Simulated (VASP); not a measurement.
# LuHg in VASP: a series of runs

LuHg is run at these levels: LDA; tasks: electric field gradients.

Program: VASP 6.6.1. These are calculated values, not measurements. Logs are shortened: lines on timing, memory, paths and dates and some standing lists are left out, and cuts for length are marked.

## 1. The cell of the first run

It takes space group Pm-3m (No. 221, cubic). The conventional cell has a = 3.631 Å, b = 3.631 Å, c = 3.631 Å, α = 90.00°, β = 90.00°, γ = 90.00°. Within 4.1 Å of Lu (site symmetry m-3m) lie 8 Hg at 3.14 Å and 6 Lu at 3.63 Å. Within 4.1 Å of Hg (site symmetry m-3m) lie 8 Lu at 3.14 Å and 6 Hg at 3.63 Å.

## 2. Electric field gradients, LDA (23.93 Å³/atom)

Contents of INCAR:

```
ALGO     = Normal         # electronic algorithm
EDIFF    = 1E-8           # SCF threshold, eV
ENCUT    = 520            # plane-wave cutoff, eV
GGA      = CA             # functional
GGA_COMPAT= F            
ISIF     = 2              # what is computed and relaxed
ISMEAR   = -1             # smearing method
LASPH    = T              # aspherical terms in the spheres
LCHARG   = F              # write CHGCAR
LEFG     = T            
LREAL    = F              # projectors in reciprocal space
LWAVE    = F              # write WAVECAR
NBANDS   = 26             # bands
NELM     = 120            # most SCF steps
PREC     = Accurate       # precision mode
SIGMA    = 0.05           # smearing width, eV
```

Contents of KPOINTS:

```
k-points
0
Gamma
  10 10 10
```

Contents of POSCAR:

```
LuHg
1.0
    3.6308881134      0.0000000000      0.0000000000
    0.0000000000      3.6308881134      0.0000000000
    0.0000000000      0.0000000000      3.6308881134
Lu Hg
1 1
Direct
    0.5000000000      0.5000000000      0.5000000000
    0.0000000000      0.0000000000      0.0000000000
```

Potentials or basis: VASP PAW PBE potentials, release 64 (Lu, Hg).

The run is started by

```console
$ cat potpaw_PBE.64/Lu/POTCAR potpaw_PBE.64/Hg/POTCAR > POTCAR
$ mpirun -np 1 vasp_std > vasp.out
```

OUTCAR:

```text
EDIFF = 1E-8
   ENCUT = 520
   GGA = CA
   ISIF = 2
   ISMEAR = -1
   LASPH = T
   LREAL = F
   NELM = 120
   PREC = Accurate

 ion  position               nearest neighbor table
   1  0.500  0.500  0.500-   2 3.14   2 3.14   2 3.14   2 3.14   2 3.14   2 3.14   2 3.14   2 3.14

   2  0.000  0.000  0.000-   1 3.14   1 3.14   1 3.14   1 3.14   1 3.14   1 3.14   1 3.14   1 3.14

  LATTYP: Found a simple cubic cell.
 ALAT       =     3.6308881134

  Lattice vectors:

 A1 = (   3.6308881134,   0.0000000000,   0.0000000000)
 A2 = (   0.0000000000,   3.6308881134,   0.0000000000)
 A3 = (   0.0000000000,   0.0000000000,   3.6308881134)

Analysis of symmetry for initial positions (statically):
=====================================================================
 Subroutine PRICEL returns:
 Original cell was already a primitive cell.

 Routine SETGRP: Setting up the symmetry group for a
 simple cubic supercell.

 Subroutine GETGRP returns: Found 48 space group operations
 (whereof 48 operations were pure point group operations)
 out of a pool of 48 trial point group operations.

The static configuration has the point symmetry O_h .

Analysis of symmetry for dynamics (positions and initial velocities):
=====================================================================
 Subroutine PRICEL returns:
 Original cell was already a primitive cell.

 Routine SETGRP: Setting up the symmetry group for a
 simple cubic supercell.

 Subroutine GETGRP returns: Found 48 space group operations
 (whereof 48 operations were pure point group operations)
 out of a pool of 48 trial point group operations.

The dynamic configuration has the point symmetry O_h .

 Subroutine INISYM returns: Found 48 space group operations
 (whereof 48 operations are pure point group operations),
 and found     1 'primitive' translations

----------------------------------------------------------------------------------------

                                     Primitive cell

  volume of cell :      47.8673

  direct lattice vectors                    reciprocal lattice vectors
     3.630888113  0.000000000  0.000000000     0.275414711  0.000000000  0.000000000
     0.000000000  3.630888113  0.000000000     0.000000000  0.275414711  0.000000000
     0.000000000  0.000000000  3.630888113     0.000000000  0.000000000  0.275414711

  length of vectors
     3.630888113  3.630888113  3.630888113     0.275414711  0.275414711  0.275414711

  position of ions in fractional coordinates (direct lattice)
     0.500000000  0.500000000  0.500000000
     0.000000000  0.000000000  0.000000000

  ion indices of the primitive-cell ions
   primitive index   ion index
                 1           1
                 2           2

----------------------------------------------------------------------------------------

 KPOINTS: k-points

Automatic generation of k-mesh.
 Grid dimensions read from file:
 generate k-points for:   10   10   10

 Generating k-lattice:

  Cartesian coordinates                     Fractional coordinates (reciprocal lattice)
     0.027541471  0.000000000  0.000000000     0.100000000  0.000000000  0.000000000
     0.000000000  0.027541471  0.000000000     0.000000000  0.100000000  0.000000000
     0.000000000  0.000000000  0.027541471     0.000000000  0.000000000  0.100000000

  Length of vectors
     0.027541471  0.027541471  0.027541471

  Shift w.r.t. Gamma in fractional coordinates (k-lattice)
     0.000000000  0.000000000  0.000000000

 Subroutine IBZKPT returns following result:
 ===========================================

 Found     56 irreducible k-points:

 Following reciprocal coordinates:
            Coordinates               Weight
  0.000000  0.000000  0.000000      1.000000
  0.100000  0.000000  0.000000      6.000000
  0.200000  0.000000  0.000000      6.000000
  0.300000  0.000000  0.000000      6.000000
  0.400000  0.000000  0.000000      6.000000
  0.500000  0.000000  0.000000      3.000000
[... 16 lines left out ...]
  0.200000  0.100000  0.100000     24.000000
  0.300000  0.100000  0.100000     24.000000
 [... further k-points ...]
   k-points           NKPTS =     56   k-points in BZ     NKDIM =     56   number of bands    NBANDS=     26
   number of dos      NEDOS =    301   number of ions     NIONS =      2
   total plane-waves  NPLWV =  21952
   dimension x,y,z NGX =    28 NGY =   28 NGZ =   28
   dimension x,y,z NGXF=    56 NGYF=   56 NGZF=   56
   ions per type =               1   1
   NGX,Y,Z   is equivalent  to a cutoff of  12.82, 12.82, 12.82 a.u.
   NGXF,Y,Z  is equivalent  to a cutoff of  25.64, 25.64, 25.64 a.u.
 SYSTEM =  unknown system
   PREC   = accura    normal or accurate (medium, high low for compatibility)
   ISTART =      0    job   : 0-new  1-cont  2-samecut
   ICHARG =      2    charge: 1-file 2-atom 10-const
   ISPIN  =      1    spin polarized calculation?
   LNONCOLLINEAR =      F non collinear calculations
   LSORBIT =      F    spin-orbit coupling
   LASPH  =      T    aspherical Exc in radial PAW
   ENCUT  =  520.0 eV  38.22 Ry    6.18 a.u.   6.75  6.75  6.75*2*pi/ulx,y,z
   NELM   =    120;   NELMIN=  2; NELMDL= -5     # of ELM steps
   EDIFF  = 0.1E-07   stopping-criterion for ELM
   LREAL  =      F    real-space projection
   EDIFFG = 0.1E-06   stopping-criterion for IOM
   NSW    =      0    number of steps for IOM
   IBRION =     -1    ionic relax: 0-MD 1-quasi-New 2-CG
   NFREE  =      0    steps in history (QN), initial steepest desc. (CG)
   ISIF   =      2    stress and relaxation
   ISYM   =      2    0-nonsym 1-usesym 2-fastsym
   POTIM  = 0.5000    time-step for ionic-motion
   TEBEG  =    0.0;   TEEND  =   0.0 temperature during run
   PSTRESS=    0.0 pullay stress
   NELECT =      37.0000    total number of electrons
   NUPDOWN=      -1.0000    fix difference up-down
   EMIN   =  10.00;   EMAX   =-10.00  energy-range for DOS
   EFERMI =   0.00;   METHOD = LEGACY
   ISMEAR =    -1;   SIGMA  =   0.05  broadening in eV -4-tet -1-fermi 0-gaus
   EFERMI_NEDOS =   21; number of points for ismear=-14 and -15
   IALGO  =     38    algorithm
   IMIX   =      4    mixing-type and parameters
     AMIX     =   0.40;   BMIX     =  1.00
     AMIX_MAG =   1.60;   BMIX_MAG =  1.00
  volume/ion in A,a.u.               =      23.93       161.51
  Fermi-wavevector in a.u.,A,eV,Ry     =   1.502436  2.839192 30.712605  2.257313
  Thomas-Fermi vector in A             =   2.613676
   LORBIT       =      0    0 simple, 1 ext, 2 COOP (PROOUT), +10 PAW based schemes
   GGA     = CA    functional components
   LHFCALC =     F    Hartree Fock is set to
   AEXX    =    0.0000 exact exchange contribution
   IVDW    =     0    specifies the selected vdW correction
   LEPSILON=     F    determine dielectric tensor
   LRPA    =     F    only Hartree local field effects (RPA)
 non-spin polarized calculation
  energy-cutoff  :      520.00
  volume of cell :       47.87
 maximum number of plane-waves:      1328
 NGX is ok and might be reduce to    28
   NGX = 13   NGY = 13   NGZ = 13

 number of electron      36.9999994 magnetization

 Free energy of the ion-electron system (eV)
  ---------------------------------------------------
  ext. energy  EPLUGINS =         0.00000000
  ---------------------------------------------------
  free energy    TOTEN  =        -7.27355831 eV

  energy without entropy =       -7.26208835  energy(sigma->0) =       -7.26782333

 E-fermi :   3.2179     XC(G=0): -11.5916

 val. band max:        3.0987270020   @ k =   0.5000   0.3000   0.1000
 cond. band min:       3.2264970638   @ k =   0.2000   0.2000   0.0000
 fundamental gap:      0.1277700618
 Fermi energy:         3.2178869946

 k-point     1 :       0.0000    0.0000    0.0000
  band No.  band energies     occupation
      1     -53.4272      2.00000
      2     -24.2018      2.00000
      3     -24.2018      2.00000
      4     -24.2018      2.00000
      5      -5.4941      2.00000
      6      -4.7089      2.00000
[... 18 lines left out ...]
     25       7.6688      0.00000
     26      10.0888      0.00000

 k-point     2 :       0.1000    0.0000    0.0000
  band No.  band energies     occupation
      1     -53.4267      2.00000
      2     -24.2190      2.00000
      3     -24.2007      2.00000
      4     -24.2007      2.00000
      5      -5.3442      2.00000
      6      -4.6951      2.00000
[... 630 lines left out ...]
 k-point    24 :       0.3000    0.1000    0.1000
  band No.  band energies     occupation
      1     -53.4229      2.00000
      2     -24.3139      2.00000
      3     -24.2088      2.00000
      4     -24.2081      2.00000
      5      -4.5402      2.00000
      6      -4.4908      2.00000
[... 18 lines left out ...]
     25      11.3543      0.00000
     26      14.0287      0.00000

 [... further k-points ...]

------------------------ aborting loop because EDIFF is reached ----------------------------------------

  FORCE on cell =-STRESS in cart. coord.  units (eV):
  Direction    XX          YY          ZZ          XY          YZ          ZX
  --------------------------------------------------------------------------------------
  -------------------------------------------------------------------------------------
  Total       -1.4961030     -1.4961030     -1.4961030      0.0000000     -0.0000000      0.0000000
  in kB      -50.0764447    -50.0764447    -50.0764447      0.0000000     -0.0000000      0.0000000
  external PRESSURE =     -50.0764447 kB  Pullay stress =       0.0000000 kB

 VOLUME and BASIS-vectors are now :
 -----------------------------------------------------------------------------
  energy-cutoff  :      520.00
  volume of cell :       47.87
      direct lattice vectors                 reciprocal lattice vectors
     3.630888113  0.000000000  0.000000000     0.275414711  0.000000000  0.000000000
     0.000000000  3.630888113  0.000000000     0.000000000  0.275414711  0.000000000
     0.000000000  0.000000000  3.630888113     0.000000000  0.000000000  0.275414711

 POSITION                                       TOTAL-FORCE (eV/Angst)
 -----------------------------------------------------------------------------------
      1.81544      1.81544      1.81544         0.000000      0.000000      0.000000
      0.00000      0.00000      0.00000         0.000000      0.000000      0.000000
 -----------------------------------------------------------------------------------
    total drift:                                0.000000      0.000000      0.000000

  FREE ENERGIE OF THE ION-ELECTRON SYSTEM (eV)
  ---------------------------------------------------
  free  energy   TOTEN  =        -7.2735583057 eV

  energy  without entropy=       -7.2620883533  energy(sigma->0) =       -7.26782333

 Electric field gradients (V/A^2)
---------------------------------------------------------------------
 ion       V_xx      V_yy      V_zz      V_xy      V_xz      V_yz
---------------------------------------------------------------------
   1      -0.000    -0.000    -0.000    -0.000     0.000    -0.000
   2      -0.000    -0.000    -0.000    -0.000    -0.000    -0.000
---------------------------------------------------------------------

 Electric field gradients after diagonalization (V/A^2)
 (convention: |V_zz| > |V_xx| > |V_yy|)
----------------------------------------------------------------------
 ion       V_xx      V_yy      V_zz     asymmetry (V_yy - V_xx)/ V_zz
----------------------------------------------------------------------
   1      -0.000    -0.000    -0.000      -0.217
   2      -0.000    -0.000    -0.000      -0.035
----------------------------------------------------------------------

           NMR quadrupolar parameters

 Cq : quadrupolar parameter    Cq=e*Q*V_zz/h
 eta: asymmetry parameters     (V_yy - V_xx)/ V_zz
 Q  : nuclear electric quadrupole moment in mb (millibarn)
----------------------------------------------------------------------
 ion       Cq(MHz)       eta       Q (mb)
----------------------------------------------------------------------
   1      -0.000      -0.217       1.000
   2      -0.000      -0.035       1.000
----------------------------------------------------------------------
```

It took 50 s on 1 thread of Intel Xeon 8481C, shared host; peak memory 0.21 GiB.

What came out:

```yaml
Free_energy: -7.2736 eV
Pressure: -5.0 GPa
Band_gap_on_the_k_mesh: zero (an odd number of electrons rules out a gap without spin polarisation)
Largest_electric_field_gradient_by_atom: under 0.05 V/Å² on every atom
```

Levels at points of the mesh, in eV from the Fermi level:
| k point | band 14 | band 15 | band 16 | band 17 | band 18 | band 19 | band 20 | band 21 | band 22 | band 23 |
| --- | --- | --- | --- | --- | --- | --- | --- | --- | --- | --- |
| (0.00, 0.00, 0.00) | -5.67 | -5.67 | -5.67 | -5.65 | 0.39 | 0.39 | 4.23 | 4.23 | 4.23 | 4.45 |
| (0.50, 0.00, 0.00) | -5.62 | -5.62 | -5.60 | -5.12 | -4.46 | 0.10 | 1.17 | 1.17 | 3.95 | 5.01 |
| (0.50, 0.50, 0.00) | -5.66 | -5.64 | -5.64 | -4.61 | -0.85 | -0.85 | 0.26 | 3.20 | 3.20 | 5.27 |
| (0.50, 0.50, 0.50) | -5.64 | -5.64 | -5.64 | -2.04 | -2.04 | -2.04 | -1.72 | 5.21 | 5.21 | 5.21 |

Caveat: the cell stands under tension; the PAW data sets were made with another functional, which shifts forces and pressure a little; spin-orbit coupling is left out, which moves the levels of the heavy elements.

[end of part 1 of 2]

The gap in the log of VASP goes by the Fermi energy; the results here count the filled bands.